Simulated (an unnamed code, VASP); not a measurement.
**MnCuO2 (Crednerite) in two plane-wave programs**

Wanted: the spread between two codes on one cell, functional and k mesh. The cell is a member of a volume series, scaled by 0.96 from a relaxed one, so a pressure remains.

Program: the unnamed code. Level of theory: plane waves, with VASP 6.6.1 beside it; single point at PBEsol, DFT+U. Results are calculated unless marked as measured.

## Step 1: Starting point

Symmetry: C2/m, No. 12, monoclinic system. Conventional cell: a = 5.510 Å, b = 2.877 Å, c = 5.744 Å, α = 90.00°, β = 103.74°, γ = 90.00°. Nearest to Mn lie 6 O at 1.92 to 2.21 Å. Nearest to Cu lie 2 O at 1.78 Å. Nearest to O lie 1 Cu at 1.78 Å and 3 Mn at 1.92 to 2.21 Å. Farther neighbours and most contacts between anions are not listed.

## Step 2: VASP: single point, PBEsol, DFT+U, volume scaled by 0.96

With cell and atoms fixed, the geometry can't cause a difference; cores, projectors, grids and the points listed under the comparison can.

Lines of VASP's logs that name or quote its potential files are left out.

File INCAR:

```
SYSTEM = MnCuO2
PREC = Accurate
ENCUT = 520
EDIFF = 1E-06
NELM = 100
ISMEAR = 0
SIGMA = 0.05
LREAL = .FALSE.
ALGO = Normal
GGA = PS
NBANDS = 26
ISPIN = 2
MAGMOM = 3.909 -0.005 -0.017 -0.017
LDAU = .TRUE.
LDAUTYPE = 2
LDAUL = 2 2 -1
LDAUU = 4 5 0
LDAUJ = 0 0 0
LDAUPRINT = 1
LASPH = .TRUE.
LMAXMIX = 4
LORBIT = 11
LWAVE = .FALSE.
LCHARG = .FALSE.
KPAR = 4
ISIF = 2
```

File POSCAR:

```
MnCuO2
1.0
    2.7549138794     -1.4386190713      0.0295719686
    2.7549138794      1.4386190713      0.0295719686
   -1.4244704657      0.0000000000      5.5646074236
Mn Cu O
1 1 2
Direct
    0.0000000000      0.0000000000      0.0000000000
    0.5000000000      0.5000000000      0.5000000000
    0.4021530575      0.4021530575      0.1806834249
    0.5978469425      0.5978469425      0.8193165751
```

File KPOINTS:

```
Automatic mesh
0
Gamma
9 9 4
0 0 0
```

PAW data sets: Mn_pv, Cu and O (PBE family, release 64).

Launch:

```bash
mpirun -np 4 vasp_std
```

Numbers of over 12 decimals in the logs are rounded to 6 here.

Log:

```text
[banner, memory and clock lines left out]
running    4 mpi-ranks, on    1 nodes
 distrk:  each k-point on    1 cores,    4 groups
 distr:  one band on    1 cores,    1 groups

 POSCAR found type information on POSCAR MnCuO
 POSCAR found :  3 types and       4 ions
|                                                                             |
|               ----> ADVICE to this user running VASP <----                  |
|                                                                             |
|     You enforced a specific xc type in the INCAR file but a different       |
|     [... a line on the potential file left out ...]
|     I HOPE YOU KNOW WHAT YOU ARE DOING!                                     |
|                                                                             |

 LDA part: xc-table for (Slater+PW92), standard interpolation
 POSCAR, INCAR and KPOINTS ok, starting setup
 FFT: planning ... GRIDC
 FFT: planning ... GRID_SOFT
 FFT: planning ... GRID
 WAVECAR not read
 entering main loop
       N       E                     dE             d eps       ncg     rms          rms(c)
DAV:   1     0.365654328290E+03    0.36565E+03   -0.18977E+04 10504   0.190E+03
DAV:   2     0.833599530672E+01   -0.35732E+03   -0.33470E+03 10252   0.444E+02
DAV:   3    -0.285497693958E+02   -0.36886E+02   -0.35856E+02 11588   0.155E+02
DAV:   4    -0.296619278909E+02   -0.11122E+01   -0.11082E+01 11750   0.276E+01
DAV:   5    -0.296922186597E+02   -0.30291E-01   -0.30273E-01 12084   0.490E+00    0.243E+01
DAV:   6    -0.256885302969E+02    0.40037E+01   -0.30063E+01 14582   0.824E+01    0.205E+01
DAV:   7    -0.257021619197E+02   -0.13632E-01   -0.40035E+00 11992   0.392E+01    0.123E+01
DAV:   8    -0.257497046479E+02   -0.47543E-01   -0.65267E-01 11590   0.600E+00    0.716E+00
DAV:   9    -0.257197516688E+02    0.29953E-01   -0.83828E-02 15252   0.715E+00    0.137E+00
DAV:  10    -0.257217072071E+02   -0.19555E-02   -0.25339E-02 12278   0.261E+00    0.247E-01
DAV:  11    -0.257220514447E+02   -0.34424E-03   -0.15752E-03 14208   0.628E-01    0.124E-01
DAV:  12    -0.257221106543E+02   -0.59210E-04   -0.23828E-04 12812   0.167E-01    0.551E-02
DAV:  13    -0.257221287107E+02   -0.18056E-04   -0.50208E-05 14060   0.923E-02    0.227E-02
DAV:  14    -0.257221287133E+02   -0.26121E-08   -0.11379E-05 12232   0.560E-02    0.832E-03
DAV:  15    -0.257221288084E+02   -0.95056E-07   -0.11358E-06  7092   0.230E-02
   1 F= -.25722129E+02 E0= -.25722129E+02  d E =-.284419E-12  mag=     4.0000
```

From OUTCAR (step 2):

```text
ion  position               nearest neighbor table
   1  0.000  0.000  0.000-   4 1.92   4 1.92   3 1.92   3 1.92   3 2.21   4 2.21
   2  0.500  0.500  0.500-   3 1.78   4 1.78
   3  0.402  0.402  0.181-   2 1.78   1 1.92   1 1.92   1 2.21
   4  0.598  0.598  0.819-   2 1.78   1 1.92   1 1.92   1 2.21

  LATTYP: Found a base centered monoclinic cell.
 ALAT       =     5.5101451829
 B/A-ratio  =     0.5221710222
 C/A-ratio  =     1.0424476583
 COS(beta)  =    -0.2375784951

 Subroutine GETGRP returns: Found  4 space group operations
 (whereof  4 operations were pure point group operations)

The static configuration has the point symmetry C_2h.

 Found     95 irreducible k-points:

   k-points           NKPTS =     95   k-points in BZ     NKDIM =     95   number of bands    NBANDS=     26

   dimension x,y,z NGX =    24 NGY =   24 NGZ =   48
   dimension x,y,z NGXF=    48 NGYF=   48 NGZF=   96

   ENCUT  =  520.0 eV  38.22 Ry    6.18 a.u.   5.78  5.78 10.68*2*pi/ulx,y,z

   NELECT =      36.0000    total number of electrons

 k-points in reciprocal lattice and weights: Automatic mesh
   0.00000000  0.00000000  0.00000000       0.003
   0.11111111  0.00000000  0.00000000       0.012
   0.22222222 -0.00000000 -0.00000000       0.012
   0.33333333 -0.00000000  0.00000000       0.012
   0.44444444 -0.00000000 -0.00000000       0.012
   0.11111111  0.11111111  0.00000000       0.006
   0.22222222  0.11111111 -0.00000000       0.012
   0.33333333  0.11111111  0.00000000       0.012
   0.44444444  0.11111111  0.00000000       0.012
[...]
0.0000  0.0000 -0.0020  0.0007  0.9515

spin component  2

  0.9524  0.0008  0.0000  0.0000  0.0000
  0.0008  0.9694  0.0000  0.0000  0.0000
  0.0000  0.0000  0.8703 -0.0077 -0.0010
  0.0000  0.0000 -0.0077  0.9696  0.0008
  0.0000  0.0000 -0.0010  0.0008  0.9521

 occupancies and eigenvectors

  o =  0.8697  v =  0.0000  0.0000  0.0000  0.0000  0.0000  0.0000  0.0000  0.9970  0.0768  0.0118      0.0000  0.0000  0.0000  0.0000  0.0000  0.0000  0.0000  0.0000  0.0000  0.0000
  o =  0.8722  v =  0.0000  0.0000  0.9983  0.0526  0.0249  0.0000  0.0000  0.0000  0.0000  0.0000      0.0000  0.0000  0.0000  0.0000  0.0000  0.0000  0.0000  0.0000  0.0000  0.0000
  o =  0.9511  v = -0.9255 -0.3788  0.0000  0.0000  0.0000  0.0000  0.0000  0.0000  0.0000  0.0000      0.0000  0.0000  0.0000  0.0000  0.0000  0.0000  0.0000  0.0000  0.0000  0.0000
  o =  0.9515  v =  0.0000  0.0000  0.0218  0.0579 -0.9981  0.0000  0.0000  0.0000  0.0000  0.0000      0.0000  0.0000  0.0000  0.0000  0.0000  0.0000  0.0000  0.0000  0.0000  0.0000
  o =  0.9521  v =  0.0000  0.0000  0.0000  0.0000  0.0000  0.0000  0.0000  0.0080  0.0491 -0.9988      0.0000  0.0000  0.0000  0.0000  0.0000  0.0000  0.0000  0.0000  0.0000  0.0000
  o =  0.9523  v =  0.0000  0.0000  0.0000  0.0000  0.0000 -0.9990  0.0443  0.0000  0.0000  0.0000      0.0000  0.0000  0.0000  0.0000  0.0000  0.0000  0.0000  0.0000  0.0000  0.0000
  o =  0.9566  v = -0.3788  0.9255  0.0000  0.0000  0.0000  0.0000  0.0000  0.0000  0.0000  0.0000      0.0000  0.0000  0.0000  0.0000  0.0000  0.0000  0.0000  0.0000  0.0000  0.0000
  o =  0.9662  v =  0.0000  0.0000 -0.0539  0.9969  0.0567  0.0000  0.0000  0.0000  0.0000  0.0000      0.0000  0.0000  0.0000  0.0000  0.0000  0.0000  0.0000  0.0000  0.0000  0.0000
  o =  0.9694  v =  0.0000  0.0000  0.0000  0.0000  0.0000  0.0443  0.9990  0.0000  0.0000  0.0000      0.0000  0.0000  0.0000  0.0000  0.0000  0.0000  0.0000  0.0000  0.0000  0.0000
  o =  0.9702  v =  0.0000  0.0000  0.0000  0.0000  0.0000  0.0000  0.0000 -0.0773  0.9958  0.0483      0.0000  0.0000  0.0000  0.0000  0.0000  0.0000  0.0000  0.0000  0.0000  0.0000

 average (electrostatic) potential at core
       1 -69.9212       2 -63.7523       3 -70.3526       4 -70.3526

 E-fermi :   5.6406

 spin component 1
 k-point     1 :       0.0000    0.0000    0.0000
  band No.  band energies     occupation
    ...
     16       2.4454      1.00000
     17       2.5482      1.00000
     18       2.6128      1.00000
     19       2.6724      1.00000
     20       5.4234      1.00000
     21       7.2267      0.00000
     22       7.6446      0.00000
     23      11.5550      0.00000
     24      13.5644      0.00000
     25      18.3640      0.00000
    ...

 k-point     2 :       0.1111    0.0000    0.0000
  band No.  band energies     occupation
    ...
     16       2.4013      1.00000
     17       2.4688      1.00000
     18       2.6239      1.00000
     19       2.9903      1.00000
     20       5.2384      1.00000
     21       6.9096      0.00000
     22       7.9149      0.00000
     23      12.0783      0.00000
     24      13.7646      0.00000
     25      18.5993      0.00000
    ...

 k-point     3 :       0.2222   -0.0000   -0.0000
  band No.  band energies     occupation
    ...
     16       2.4882      1.00000
     17       2.7582      1.00000
     18       3.0156      1.00000
     19       3.3688      1.00000
     20       4.8111      1.00000
     21       6.4346      0.00000
     22       8.3801      0.00000
     23      13.1748      0.00000
     24      14.1572      0.00000
     25      17.1285      0.00000
    ...

 k-point     4 :       0.3333   -0.0000    0.0000
  band No.  band energies     occupation
    ...
     16       2.6912      1.00000
     17       3.0906      1.00000
     18       3.4579      1.00000
     19       3.7776      1.00000
     20       4.5170      1.00000
     21       6.2980      0.00000
     22       8.6695      0.00000
     23      13.2372      0.00000
     24      14.2788      0.00000
     25      16.2497      0.00000
    ...

 k-point     5 :       0.4444   -0.0000   -0.0000
  band No.  band energies     occupation
    ...
     16       2.8352      1.00000
     17       3.1423      1.00000
     18       3.3375      1.00000
     19       4.4883      1.00000
     20       4.5397      1.00000
     21       6.3771      0.00000
     22       8.8120      0.00000
     23      11.6815      0.00000
     24      15.0431      0.00000
     25      16.4541      0.00000
    ...

 k-point     6 :       0.1111    0.1111    0.0000
  band No.  band energies     occupation
    ...
     16       2.4804      1.00000
     17       2.5450      1.00000
     18       2.6132      1.00000
     19       2.8938      1.00000
     20       5.0563      1.00000
     21       7.2069      0.00000
     22       7.8886      0.00000
     23      12.0188      0.00000
     24      13.7244      0.00000
     25      18.2033      0.00000
    ...

  Total        1.2498547      1.8154382      2.6299167      0.0000000      0.0000000     -0.2416268
  in kB       45.2751610     65.7630505     95.2669980      0.0000000      0.0000000     -8.7527705
  external PRESSURE =      68.7684032 kB  Pullay stress =       0.0000000 kB

  energy-cutoff  :      520.00
  volume of cell :       44.23
      direct lattice vectors                 reciprocal lattice vectors
     2.754913879 -1.438619071  0.029571969     0.180996528 -0.347555520  0.046332866
     2.754913879  1.438619071  0.029571969     0.180996528  0.347555520  0.046332866
    -1.424470466  0.000000000  5.564607424    -0.001923738  0.000000000  0.179214743

 POSITION                                       TOTAL-FORCE (eV/Angst)
 -----------------------------------------------------------------------------------
      0.00000      0.00000      0.00000        -0.000000      0.000000      0.000000
      2.04268      0.00000      2.81188        -0.000000      0.000000      0.000000
      1.95842      0.00000      1.02922        -0.159444      0.000000      0.045589
      2.12694      0.00000      4.59453         0.159444      0.000000     -0.045589
 -----------------------------------------------------------------------------------
    total drift:                                0.000000     -0.000000      0.000000

  FREE ENERGIE OF THE ION-ELECTRON SYSTEM (eV)
  ---------------------------------------------------
  free  energy   TOTEN  =       -25.7221288084 eV

  energy  without entropy=      -25.7221288084  energy(sigma->0) =      -25.72212881

 total charge
# of ion       s       p       d       tot
------------------------------------------
    1        0.308   6.358   4.880  11.546
    2        0.446   0.359   9.387  10.191
    3        1.553   3.492   0.000   5.046
    4        1.553   3.492   0.000   5.046
--------------------------------------------------
tot          3.860  13.702  14.267  31.829

 magnetization (x)
# of ion       s       p       d       tot
------------------------------------------
    1        0.035   0.033   3.801   3.869
    2        0.013   0.008  -0.016   0.005
    3        0.006  -0.007   0.000  -0.001
    4        0.006  -0.007   0.000  -0.001
--------------------------------------------------
tot          0.060   0.027   3.784   3.872

[... 6 further parts left out ...]
```

The run ends at a pressure of 6.88 GPa, with forces up to 0.17 eV/Å.

[end of part 1 of 3]

[Lines on the potential files, build, host, timing and source positions are cut from VASP's logs without a mark.]

[Logs are printed without paths, hosts, clocks, repeated set-up lines and the standing remarks that a program may print on its own settings, such as how far it seeks lower states.]

[Hosts, paths, dates, database ids (printed as entryN), source tags and the programs' standing remarks are cut or masked in the printed files.]
